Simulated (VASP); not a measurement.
# LiMg2 (I4/mmm) in VASP: further runs

Runs on LiMg2. Level: r2SCAN. Tasks: single point.

Program: VASP 6.6.1. These are calculated values, not measurements. Logs are shortened: lines on timing, memory, paths and dates and some standing lists are left out, and cuts for length are marked.

## Step 1: The cell of the first run

The structure is tetragonal, space group I4/mmm (No. 139). Conventional cell: a = 3.520 Å, b = 3.520 Å, c = 10.306 Å, α = 90.00°, β = 90.00°, γ = 90.00°. Within 3.9 Å of Li (site symmetry 4/mmm) lie 10 Mg at 2.98 to 3.51 Å and 4 Li at 3.52 Å. Within 3.9 Å of Mg (site symmetry 4mm) lie 5 Li at 2.98 to 3.51 Å and 9 Mg at 3.11 to 3.52 Å.

## Step 2: Single point, r2SCAN (biaxial strain in the a-b plane: +2.0 %, then relaxed in part)

POSCAR

```
LiMg2
1.0
    3.5195376052      0.0000000000      0.0000000000
    0.0000000000      3.5195376052      0.0000000000
    0.0000000000      0.0000000000     10.3060039404
Li Mg
2 4
Direct
    0.5000000000      0.5000000000      0.0000000000
    0.0000000000      0.0000000000      0.5000000000
    0.5000000000      0.5000000000      0.3408658046
    0.0000000000      0.0000000000      0.1591341954
    0.0000000000      0.0000000000      0.8408658046
    0.5000000000      0.5000000000      0.6591341954
```

INCAR.step1

```
SYSTEM = LiMg2
ALGO = Normal ; EDIFF = 1E-4
ENCUT = 520 ; GGA = PE
ISMEAR = 0 ; LASPH = .True.
LCHARG = .False. ; LREAL = .False.
LWAVE = .True. ; NBANDS = 16
NELM = 100 ; PREC = Accurate
SIGMA = 0.1
```

INCAR.step2

```
SYSTEM = LiMg2
ALGO = Normal ; EDIFF = 1E-7
ENCUT = 520 ; ISIF = 2
ISMEAR = 0 ; ISTART = 1
LASPH = .True. ; LCHARG = .False.
LMIXTAU = .True. ; LREAL = .False.
LWAVE = .False. ; METAGGA = R2SCAN
NBANDS = 16 ; NELM = 100
PREC = Accurate ; SIGMA = 0.1
```

KPOINTS

```
k-points
0
Gamma
  10 10 4
  0 0 0
```

Potentials or basis: VASP PAW PBE potentials, release 64 (Li_sv, Mg).

The run is started by

```
cat potpaw_PBE.64/Li_sv/POTCAR potpaw_PBE.64/Mg/POTCAR > POTCAR
cp INCAR.step1 INCAR
mpirun -np 1 vasp_std > vasp.out
cp INCAR.step2 INCAR
mpirun -np 1 vasp_std > vasp.out
```

OUTCAR:

```text
SYSTEM = LiMg2
   EDIFF = 1E-7
   ENCUT = 520
   ISIF = 2
   ISMEAR = 0
   ISTART = 1
   LASPH = .True.
   LREAL = .False.
   METAGGA = R2SCAN
   NELM = 100
   PREC = Accurate

 ion  position               nearest neighbor table
   1  0.500  0.500  0.000-   4 2.98   5 2.98   4 2.98   5 2.98   4 2.98   5 2.98   4 2.98   5 2.98

   2  0.000  0.000  0.500-   3 2.98   6 2.98   3 2.98   6 2.98   3 2.98   6 2.98   3 2.98   6 2.98

   3  0.500  0.500  0.341-   2 2.98   2 2.98   2 2.98   2 2.98   4 3.11   4 3.11   4 3.11   4 3.11
                             6 3.28
   4  0.000  0.000  0.159-   1 2.98   1 2.98   1 2.98   1 2.98   3 3.11   3 3.11   3 3.11   3 3.11
                             5 3.28
   5  0.000  0.000  0.841-   1 2.98   1 2.98   1 2.98   1 2.98   6 3.11   6 3.11   6 3.11   6 3.11
                             4 3.28
   6  0.500  0.500  0.659-   2 2.98   2 2.98   2 2.98   2 2.98   5 3.11   5 3.11   5 3.11   5 3.11
                             3 3.28

  LATTYP: Found a simple tetragonal cell.
 ALAT       =     3.5195376052
 C/A-ratio  =     2.9282266867

  Lattice vectors:

 A1 = (   3.5195376052,   0.0000000000,   0.0000000000)
 A2 = (   0.0000000000,   3.5195376052,   0.0000000000)
 A3 = (   0.0000000000,   0.0000000000,  10.3060039404)

Analysis of symmetry for initial positions (statically):
=====================================================================
 Subroutine PRICEL returns following result:

  LATTYP: Found a body centered tetragonal cell.
 ALAT       =     3.5195376052
 C/A-ratio  =     2.9282266867

  Lattice vectors:

 A1 = (  -1.7597688026,   1.7597688026,   5.1530019702)
 A2 = (   1.7597688026,  -1.7597688026,   5.1530019702)
 A3 = (   1.7597688026,   1.7597688026,  -5.1530019702)

   2 primitive cells build up your supercell.

 Routine SETGRP: Setting up the symmetry group for a
 simple tetragonal supercell.

 Subroutine GETGRP returns: Found 16 space group operations
 (whereof 16 operations were pure point group operations)
 out of a pool of 16 trial point group operations.

The static configuration has the point symmetry D_4h.

Analysis of symmetry for dynamics (positions and initial velocities):
=====================================================================
 Subroutine PRICEL returns following result:

  LATTYP: Found a body centered tetragonal cell.
 ALAT       =     3.5195376052
 C/A-ratio  =     2.9282266867

  Lattice vectors:

 A1 = (  -1.7597688026,   1.7597688026,   5.1530019702)
 A2 = (   1.7597688026,  -1.7597688026,   5.1530019702)
 A3 = (   1.7597688026,   1.7597688026,  -5.1530019702)

   2 primitive cells build up your supercell.

 Routine SETGRP: Setting up the symmetry group for a
 simple tetragonal supercell.

 Subroutine GETGRP returns: Found 16 space group operations
 (whereof 16 operations were pure point group operations)
 out of a pool of 16 trial point group operations.

The dynamic configuration has the point symmetry D_4h.

 Subroutine INISYM returns: Found 16 space group operations
 (whereof 16 operations are pure point group operations),
 and found     2 'primitive' translations

----------------------------------------------------------------------------------------

                                     Primitive cell

  volume of cell :      63.8310

  direct lattice vectors                    reciprocal lattice vectors
    -1.759768803  1.759768803  5.153001970     0.000000000  0.284128233  0.097030819
     1.759768803 -1.759768803  5.153001970     0.284128233  0.000000000  0.097030819
     1.759768803  1.759768803 -5.153001970     0.284128233  0.284128233 -0.000000000

  length of vectors
     5.722499610  5.722499610  5.722499610     0.300239625  0.300239625  0.401818000

  position of ions in fractional coordinates (direct lattice)
     0.500000000  0.500000000  0.000000000
     0.840865805  0.840865805  0.000000000
     0.159134195  0.159134195  0.000000000

  ion indices of the primitive-cell ions
   primitive index   ion index
                 1           1
                 2           3
                 3           6

----------------------------------------------------------------------------------------

 KPOINTS: k-points

Automatic generation of k-mesh.
 Grid dimensions read from file:
 generate k-points for:   10   10    4

 Generating k-lattice:

  Cartesian coordinates                     Fractional coordinates (reciprocal lattice)
     0.028412823  0.000000000  0.000000000     0.100000000  0.000000000  0.000000000
     0.000000000  0.028412823  0.000000000     0.000000000  0.100000000  0.000000000
     0.000000000  0.000000000  0.024257705     0.000000000  0.000000000  0.250000000

  Length of vectors
     0.028412823  0.028412823  0.024257705

  Shift w.r.t. Gamma in fractional coordinates (k-lattice)
     0.000000000  0.000000000  0.000000000

 Subroutine IBZKPT returns following result:
 ===========================================

 Found     63 irreducible k-points:

 Following reciprocal coordinates:
            Coordinates               Weight
  0.000000  0.000000  0.000000      1.000000
  0.100000  0.000000  0.000000      4.000000
  0.200000  0.000000  0.000000      4.000000
  0.300000  0.000000  0.000000      4.000000
  0.400000  0.000000  0.000000      4.000000
  0.500000  0.000000  0.000000      2.000000
[... 16 lines left out ...]
  0.100000  0.000000  0.250000      8.000000
  0.200000  0.000000  0.250000      8.000000
 [... further k-points ...]
   k-points           NKPTS =     63   k-points in BZ     NKDIM =     63   number of bands    NBANDS=     16
   number of dos      NEDOS =    301   number of ions     NIONS =      6
   total plane-waves  NPLWV =  62720
   dimension x,y,z NGX =    28 NGY =   28 NGZ =   80
   dimension x,y,z NGXF=    56 NGYF=   56 NGZF=  160
   ions per type =               2   4
   NGX,Y,Z   is equivalent  to a cutoff of  13.23, 13.23, 12.90 a.u.
   NGXF,Y,Z  is equivalent  to a cutoff of  26.45, 26.45, 25.81 a.u.
 SYSTEM =  LiMg2
   PREC   = accura    normal or accurate (medium, high low for compatibility)
   ISTART =      1    job   : 0-new  1-cont  2-samecut
   ICHARG =      0    charge: 1-file 2-atom 10-const
   ISPIN  =      1    spin polarized calculation?
   LNONCOLLINEAR =      F non collinear calculations
   LSORBIT =      F    spin-orbit coupling
   LASPH  =      T    aspherical Exc in radial PAW
   ENCUT  =  520.0 eV  38.22 Ry    6.18 a.u.   6.54  6.54 19.16*2*pi/ulx,y,z
   NELM   =    100;   NELMIN=  2; NELMDL=  0     # of ELM steps
   EDIFF  = 0.1E-06   stopping-criterion for ELM
   LREAL  =      F    real-space projection
   EDIFFG = 0.1E-05   stopping-criterion for IOM
   NSW    =      0    number of steps for IOM
   IBRION =     -1    ionic relax: 0-MD 1-quasi-New 2-CG
   NFREE  =      0    steps in history (QN), initial steepest desc. (CG)
   ISIF   =      2    stress and relaxation
   ISYM   =      2    0-nonsym 1-usesym 2-fastsym
   POTIM  = 0.5000    time-step for ionic-motion
   TEBEG  =    0.0;   TEEND  =   0.0 temperature during run
   PSTRESS=    0.0 pullay stress
   NELECT =      14.0000    total number of electrons
   NUPDOWN=      -1.0000    fix difference up-down
   EMIN   =  10.00;   EMAX   =-10.00  energy-range for DOS
   EFERMI =   0.00;   METHOD = LEGACY
   ISMEAR =     0;   SIGMA  =   0.10  broadening in eV -4-tet -1-fermi 0-gaus
   EFERMI_NEDOS =   21; number of points for ismear=-14 and -15
   IALGO  =     38    algorithm
   IMIX   =      4    mixing-type and parameters
     AMIX     =   0.40;   BMIX     =  1.00
     AMIX_MAG =   1.60;   BMIX_MAG =  1.00
  volume/ion in A,a.u.               =      21.28       143.58
  Fermi-wavevector in a.u.,A,eV,Ry     =   0.783605  1.480798  8.354470  0.614036
  Thomas-Fermi vector in A             =   1.887567
   LORBIT       =      0    0 simple, 1 ext, 2 COOP (PROOUT), +10 PAW based schemes
   METAGGA = R2SCAN    functional components
   LHFCALC =     F    Hartree Fock is set to
   AEXX    =    0.0000 exact exchange contribution
   IVDW    =     0    specifies the selected vdW correction
   LEPSILON=     F    determine dielectric tensor
   LRPA    =     F    only Hartree local field effects (RPA)
 non-spin polarized calculation
 Gauss-broadening in eV      SIGMA  =   0.10
  energy-cutoff  :      520.00
  volume of cell :      127.66
 maximum number of plane-waves:      3478
 NGX is ok and might be reduce to    28
   NGX = 13   NGY = 13   NGZ = 39

 number of electron      14.0000011 magnetization

 Free energy of the ion-electron system (eV)
  ---------------------------------------------------
  ext. energy  EPLUGINS =         0.00000000
  ---------------------------------------------------
  free energy    TOTEN  =       -21.69557662 eV

  energy without entropy =      -21.68261200  energy(sigma->0) =      -21.68909431

 E-fermi :   2.0084     XC(G=0):  -8.7023

 val. band max:        2.0028642044   @ k =   0.3000   0.1000   0.0000
 cond. band min:       2.0139184052   @ k =   0.2000   0.2000   0.0000
 fundamental gap:      0.0110542008
 Fermi energy:         2.0084014525

 k-point     1 :       0.0000    0.0000    0.0000
  band No.  band energies     occupation
      1     -45.7757      2.00000
      2     -45.7757      2.00000
      3      -4.4321      2.00000
      4      -3.5425      2.00000
      5      -2.3253      2.00000
      6       1.0694      2.00000
[... 8 lines left out ...]
     15       8.3191      0.00000
     16       8.3368      0.00000

 k-point     2 :       0.1000    0.0000    0.0000
  band No.  band energies     occupation
      1     -45.7756      2.00000
      2     -45.7756      2.00000
      3      -4.3098      2.00000
      4      -3.4140      2.00000
      5      -2.2186      2.00000
      6       1.1907      2.00000
[... 8 lines left out ...]
     15       8.4487      0.00000
     16       9.1368      0.00000
[... 387 lines left out ...]
      5      -1.8118      2.00000
      6       0.1066      2.00000
[... 8 lines left out ...]
     15       9.1058      0.00000
     16       9.2938      0.00000

 k-point    24 :       0.2000    0.0000    0.2500
  band No.  band energies     occupation
      1     -45.7752      2.00000
      2     -45.7752      2.00000
      3      -3.8639      2.00000
      4      -3.2773      2.00000
      5      -1.4858      2.00000
      6       0.4292      2.00000
[... 8 lines left out ...]
     15       9.1053      0.00000
     16       9.4527      0.00000

 [... further k-points ...]

------------------------ aborting loop because EDIFF is reached ----------------------------------------

  FORCE on cell =-STRESS in cart. coord.  units (eV):
  Direction    XX          YY          ZZ          XY          YZ          ZX
  --------------------------------------------------------------------------------------
  -------------------------------------------------------------------------------------
  Total       -1.0292090     -1.0292090     -0.1816989      0.0000000      0.0000000      0.0000000
  in kB      -12.9167313    -12.9167313     -2.2803498      0.0000000      0.0000000      0.0000000
  external PRESSURE =      -9.3712708 kB  Pullay stress =       0.0000000 kB

 VOLUME and BASIS-vectors are now :
 -----------------------------------------------------------------------------
  energy-cutoff  :      520.00
  volume of cell :      127.66
      direct lattice vectors                 reciprocal lattice vectors
     3.519537605  0.000000000  0.000000000     0.284128233  0.000000000  0.000000000
     0.000000000  3.519537605  0.000000000     0.000000000  0.284128233  0.000000000
     0.000000000  0.000000000 10.306003940     0.000000000  0.000000000  0.097030819

 POSITION                                       TOTAL-FORCE (eV/Angst)
 -----------------------------------------------------------------------------------
      1.75977      1.75977      0.00000         0.000000      0.000000      0.000000
      0.00000      0.00000      5.15300        -0.000000      0.000000      0.000000
      1.75977      1.75977      3.51296         0.000000     -0.000000     -0.007541
      0.00000      0.00000      1.64004         0.000000     -0.000000      0.007541
      0.00000      0.00000      8.66597        -0.000000     -0.000000     -0.007541
      1.75977      1.75977      6.79304        -0.000000     -0.000000      0.007541
 -----------------------------------------------------------------------------------
    total drift:                                0.000000      0.000000      0.000000

  FREE ENERGIE OF THE ION-ELECTRON SYSTEM (eV)
  ---------------------------------------------------
  free  energy   TOTEN  =       -21.6955766212 eV

  energy  without entropy=      -21.6826120022  energy(sigma->0) =      -21.68909431
```

Run time: 4.6 min. Hardware: 1 thread of Intel Xeon 6975P-C (Granite Rapids), shared host; peak memory 0.32 GiB.

Results:

| Item | Value |
| --- | --- |
| Free energy | -21.6956 eV |
| Largest force | 0.008 eV/Å |
| Band gap on the k mesh | zero (bands 7 and 8 overlap by 3.83 eV) |

Forces in eV/Å, atoms in the order of the input:
```
Li   0.000  0.000  0.000
Li   0.000  0.000  0.000
Mg   0.000  0.000 -0.008
Mg   0.000  0.000  0.008
Mg   0.000  0.000 -0.008
Mg   0.000  0.000  0.008
```

Caveat: the cell differs from its parent crystal (biaxial strain in the a-b plane: +2.0 %, then relaxed in part); the cutoff is under 1.25 times the usual one of these potentials, so pressure, stress and relaxed cells hold a basis-set (Pulay) error; the PAW data sets were made with another functional, which shifts forces and pressure a little.

(Part 1 of 3 ends here.)

The gap in the log of VASP goes by the Fermi energy; the results here count the filled bands.